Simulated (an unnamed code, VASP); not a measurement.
# ZnGeP2 in two plane-wave programs, part 2 of 2

Wanted: the spread between two codes on one cell, functional and k mesh. Of the first pair: The structure shown is the start of the unnamed-code relaxation below; VASP solves that cell, so the two are compared at the walk's first step.

VASP 6.6.1 and the unnamed code.

So far. Step 4 (Differences): The largest component of a force difference here is 26 meV/Å. Step 5 (unnamed code: relaxation, LDA): This is the run of step 2 again, met here at its other cell.

## 6. VASP: single point, LDA, cell relaxed in part, pair 2

Level of this step: LDA; plane waves and PAW (P, Zn, Ge_d) (VASP).

The same cell, functional (in two slightly different forms), mesh and smearing now go to VASP, with its own data sets.

INCAR reads:

```
SYSTEM = ZnGeP2
PREC = Accurate
ENCUT = 500
EDIFF = 1E-06
NELM = 120
ISMEAR = 0
SIGMA = 0.02
LREAL = .FALSE.
ALGO = Normal
GGA = CA
NBANDS = 44
LORBIT = 11
LWAVE = .FALSE.
LCHARG = .FALSE.
ISIF = 2
LASPH = .TRUE.
GGA_COMPAT = .FALSE.
EFERMI = MIDGAP
KPAR = 2
```

POSCAR reads:

```
ZnGeP2
1.0
   -2.6505464730      2.6505464730      5.2408703406
    2.6505464730     -2.6505464730      5.2408703406
    2.6505464730      2.6505464730     -5.2408703406
P Zn Ge
4 2 2
Direct
    0.3750000000      0.3745066054      0.4995066054
    0.6254933946      0.1250000000      0.0004933946
    0.8750000000      0.8754933946      0.5004933946
    0.1245066054      0.6250000000      0.9995066054
    0.0000000000      0.0000000000      0.0000000000
    0.7500000000      0.2500000000      0.5000000000
    0.5000000000      0.5000000000      0.0000000000
    0.2500000000      0.7500000000      0.5000000000
```

KPOINTS reads:

```
Automatic mesh
0
Gamma
12 12 12
0 0 0
```

Potentials, in the order of the species: P, Zn and Ge_d (LDA family, release 64).

Command:

```
mpirun -np 2 vasp_std
```

Numbers of over 12 decimals in the logs are rounded to 6 here.

Log:

```text
[... set-up lines as in an earlier step ...]
 entering main loop
       N       E                     dE             d eps       ncg     rms          rms(c)
DAV:   1     0.686065806848E+03    0.68607E+03   -0.32742E+04 17244   0.302E+03
DAV:   2     0.849107888060E+02   -0.60116E+03   -0.58206E+03 14344   0.817E+02
DAV:   3    -0.334548380257E+02   -0.11837E+03   -0.11609E+03 15548   0.207E+02
DAV:   4    -0.412377253015E+02   -0.77829E+01   -0.77427E+01 17704   0.589E+01
[...]
DAV:  12    -0.398766597416E+02   -0.73896E-05   -0.11567E-04 17196   0.179E-01    0.114E-02
DAV:  13    -0.398766565304E+02    0.32111E-05   -0.25299E-05 16976   0.782E-02    0.637E-03
DAV:  14    -0.398766569422E+02   -0.41173E-06   -0.61330E-06 14596   0.135E-02
   1 F= -.39876657E+02 E0= -.39876657E+02  d E =0.000000E+00
```

OUTCAR, selected parts (step 6):

```text
  Total        3.8383495      3.8383495      3.8359191      0.0000000     -0.0000000      0.0000000
  in kB       41.7561885     41.7561885     41.7297483      0.0000000     -0.0000000      0.0000000
  external PRESSURE =      41.7473751 kB  Pullay stress =       0.0000000 kB

 POSITION                                       TOTAL-FORCE (eV/Angst)
 -----------------------------------------------------------------------------------
      1.32266      1.32527      1.31022         0.026607     -0.000000      0.000000
     -1.32527      1.32789      3.93065        -0.000000     -0.026607     -0.000000
      1.32789      1.32527      6.55109        -0.026607     -0.000000     -0.000000
      3.97582      1.32266     -1.31022        -0.000000      0.026607      0.000000
      0.00000      0.00000      0.00000        -0.000000     -0.000000     -0.000000
      0.00000      2.65055      2.62044        -0.000000     -0.000000      0.000000
      0.00000      0.00000      5.24087        -0.000000     -0.000000      0.000000
      2.65055      0.00000      2.62044        -0.000000     -0.000000      0.000000
 -----------------------------------------------------------------------------------
    total drift:                                0.000002      0.000002      0.000001

  FREE ENERGIE OF THE ION-ELECTRON SYSTEM (eV)
  ---------------------------------------------------
  free  energy   TOTEN  =       -39.8766569422 eV

  energy  without entropy=      -39.8766569422  energy(sigma->0) =      -39.87665694

[... 1 part as in an earlier step ...]

[... 2 further parts left out ...]
[key lines of the parts left out:]
E-fermi :   5.5417
```

The run ends at a pressure of 4.17 GPa, with forces up to 0.027 eV/Å.

## 7. Comparison

What differs besides the data sets and the points named for the pairs above, as far as they apply: the cutoff is 420 eV in the unnamed code and 500 eV in VASP; the unnamed code's pressure holds a Pulay correction, VASP's none. Total energies have different zeros and are not compared.

Both answers:

```tsv
quantity	unnamed code	VASP	difference
pressure (GPa)	3.98	4.17	-0.20
gap on the k mesh (eV)	0.949	0.953	-0.004
```

The largest component of a force difference here is 27 meV/Å. A gap on the mesh is an upper bound, since the band edges may lie between its points.

## 8. The unnamed code: relaxation, LDA

This run makes the geometry at which the two programs are then compared. The cell compared in this pair holds 150.35 Å³, against 147.28 Å³ for the pair before.

The structure compared here is the end of the unnamed-code relaxation.

input.yaml reads:

```yaml
crystal:
  lattice:
    - [-2.6689073855, 2.6689073855, 5.2766962822]
    - [2.6689073855, -2.6689073855, 5.2766962822]
    - [2.6689073855, 2.6689073855, -5.2766962822]
  atoms:
    - { symbol: P, position: [0.375, 0.3753715866, 0.5003715866] }
    - { symbol: P, position: [0.6246284134, 0.125, 0.9996284134] }
    - { symbol: P, position: [0.875, 0.8746284134, 0.4996284134] }
    - { symbol: P, position: [0.1253715866, 0.625, 0.0003715866] }
    - { symbol: Zn, position: [0.0, 0.0, 0.0] }
    - { symbol: Zn, position: [0.75, 0.25, 0.5] }
    - { symbol: Ge, position: [0.5, 0.5, 0.0] }
    - { symbol: Ge, position: [0.25, 0.75, 0.5] }
kpoints:
  mp_grid: { grid: [12, 12, 12] }
hamiltonian:
  xc: lda
  pseudopotentials: { kind: paw, paw: { folder: soft_1 }, xc_functional: pbe }
scf:
  occupations: { method: gaussian, width: 0.02 }
output:
  forces: true
  stress: true
  eigenvalues: true
relax:
  adjacent_minimum: "off"
  f_tol: 0.001
  max_steps: 60
  cell: { stress_tol: 0.01, fix: [volume] }
```

Command:

```
dft run input.yaml --threads 4 --pin off --max-ram 16384MiB --backend cpu --events-out ev --progress --plain --runs-dir out
```

Log:

```text
[...]
Crystal: 8 atoms, lattice volume = 150.345 Å³
Basis set: ecut = 420 eV, 2929 PW (Γ)
Bands: 44, of which v1, the nominal top of the filled ones, is band 36 counted from 1 (35 counted from 0)
Symmetry: 8 space group operations
[...]
k-points: 163 of 1728 (time reversal used)
[...]
- [2.668804, 2.668804, -5.277106]
  atoms:
    - { symbol: P, position: [0.375, 0.374936, 0.499936] }
    - { symbol: P, position: [0.625064, 0.125, 1.000064] }
    - { symbol: P, position: [0.875, 0.875064, 0.500064] }
    - { symbol: P, position: [0.124936, 0.625, -6.371412752198546e-5] }
    - { symbol: Zn, position: [0, 0, 0] }
    - { symbol: Zn, position: [0.75, 0.250000, 0.500000] }
    - { symbol: Ge, position: [0.5, 0.5, 0] }
    - { symbol: Ge, position: [0.250000, 0.75, 0.500000] }
[key lines of the parts left out:]
SCF converged after 6 iterations
Free energy (F): -17829.535633 eV
Fermi energy:    8.411753 eV
P = ⅓ Tr σ = 1.8784 GPa (18.784 kbar)
```

Elapsed: 86 s, on 4 threads of Intel Xeon Platinum 8124M at 3.00GHz (Skylake/Cascade Lake), shared host; peak memory 1.1 GiB.

## 9. VASP: single point, LDA, cell relaxed in part, pair 3

The same cell, functional (in two slightly different forms), mesh and smearing now go to VASP, with its own data sets.

INCAR is that of step 6.

POSCAR reads:

```
ZnGeP2
1.0
   -2.6688038988      2.6688038988      5.2771055130
    2.6688038988     -2.6688038988      5.2771055130
    2.6688038988      2.6688038988     -5.2771055130
P Zn Ge
4 2 2
Direct
    0.3750000000      0.3749362859      0.4999362859
    0.6250637141      0.1250000000      0.0000637141
    0.8750000000      0.8750637141      0.5000637141
    0.1249362859      0.6250000000      0.9999362859
    0.0000000000      0.0000000000      0.0000000000
    0.7500000000      0.2500000000      0.5000000000
    0.5000000000      0.5000000000      0.0000000000
    0.2500000000      0.7500000000      0.5000000000
```

KPOINTS is that of step 6.

Command:

```
mpirun -np 2 vasp_std
```

Log:

```text
[... set-up lines as in an earlier step ...]
 entering main loop
       N       E                     dE             d eps       ncg     rms          rms(c)
DAV:   1     0.682135385783E+03    0.68214E+03   -0.32910E+04 17272   0.298E+03
DAV:   2     0.837583626153E+02   -0.59838E+03   -0.57946E+03 14344   0.812E+02
DAV:   3    -0.335901361887E+02   -0.11735E+03   -0.11523E+03 15712   0.206E+02
DAV:   4    -0.412425923159E+02   -0.76525E+01   -0.76150E+01 17752   0.585E+01
[...]
DAV:  12    -0.399367498858E+02   -0.70167E-05   -0.11144E-04 17088   0.175E-01    0.108E-02
DAV:  13    -0.399367471401E+02    0.27456E-05   -0.22966E-05 17016   0.722E-02    0.611E-03
DAV:  14    -0.399367475208E+02   -0.38067E-06   -0.56550E-06 14304   0.132E-02
   1 F= -.39936748E+02 E0= -.39936748E+02  d E =0.000000E+00
```

From OUTCAR (step 9):

```text
  Total        1.9337832      1.9337832      1.9288157      0.0000000     -0.0000000      0.0000000
  in kB       20.6076883     20.6076883     20.5547509      0.0000000     -0.0000000      0.0000000
  external PRESSURE =      20.5900425 kB  Pullay stress =       0.0000000 kB

 POSITION                                       TOTAL-FORCE (eV/Angst)
 -----------------------------------------------------------------------------------
      1.33406      1.33440      1.31928         0.025468     -0.000000      0.000000
     -1.33440      1.33474      3.95783         0.000000     -0.025468     -0.000000
      1.33474      1.33440      6.59638        -0.025468     -0.000000     -0.000000
      4.00321      1.33406     -1.31928         0.000000      0.025468      0.000000
      0.00000      0.00000      0.00000         0.000000     -0.000000      0.000000
      0.00000      2.66880      2.63855         0.000000     -0.000000      0.000000
      0.00000      0.00000      5.27711         0.000000     -0.000000     -0.000000
      2.66880      0.00000      2.63855         0.000000     -0.000000     -0.000000
 -----------------------------------------------------------------------------------
    total drift:                               -0.000002     -0.000002     -0.000003

  FREE ENERGIE OF THE ION-ELECTRON SYSTEM (eV)
  ---------------------------------------------------
  free  energy   TOTEN  =       -39.9367475208 eV

  energy  without entropy=      -39.9367475208  energy(sigma->0) =      -39.93674752

[... 1 part as in an earlier step ...]

[... 2 further parts left out ...]
[key lines of the parts left out:]
E-fermi :   5.3324
```

The run ends at a pressure of 2.06 GPa, with forces up to 0.025 eV/Å.

## 10. Comparison

The two programs side by side:

```tsv
quantity	unnamed code	VASP	difference
pressure (GPa)	1.88	2.06	-0.18
gap on the k mesh (eV)	0.982	0.987	-0.005
```

The largest component of a force difference here is 25 meV/Å. A gap on the mesh is an upper bound, since the band edges may lie between its points.

## 11. What came out

```
r.m.s. force difference (single point, LDA, start cell, pair 1)                   : 11 meV/Å
difference in gap on the k mesh (single point, LDA, cell relaxed in part, pair 2) : -0.0044 eV
r.m.s. force difference (single point, LDA, cell relaxed in part, pair 2)         : 11 meV/Å
difference in gap on the k mesh (single point, LDA, cell relaxed in part, pair 3) : -0.0046 eV
r.m.s. force difference (single point, LDA, cell relaxed in part, pair 3)         : 10 meV/Å
```

What this shows: The r.m.s. force difference is 11 meV/Å (single point, LDA, cell relaxed in part, pair 2), within the 12 meV/Å picked in this series as the mark of a large difference. 1 further pair of this series is not shown here. How closely two codes agree says nothing of how well the functional describes the real material.

[Lines on the potential files, build, host, timing and source positions are cut from VASP's logs without a mark.]

[Logs are printed without paths, hosts, clocks, repeated set-up lines and the standing remarks that a program may print on its own settings, such as how far it seeks lower states.]

[Hosts, paths, dates, database ids (printed as entryN), source tags and the programs' standing remarks are cut or masked in the printed files.]

[VASP runs that did not converge can be left out without a line of their own.]
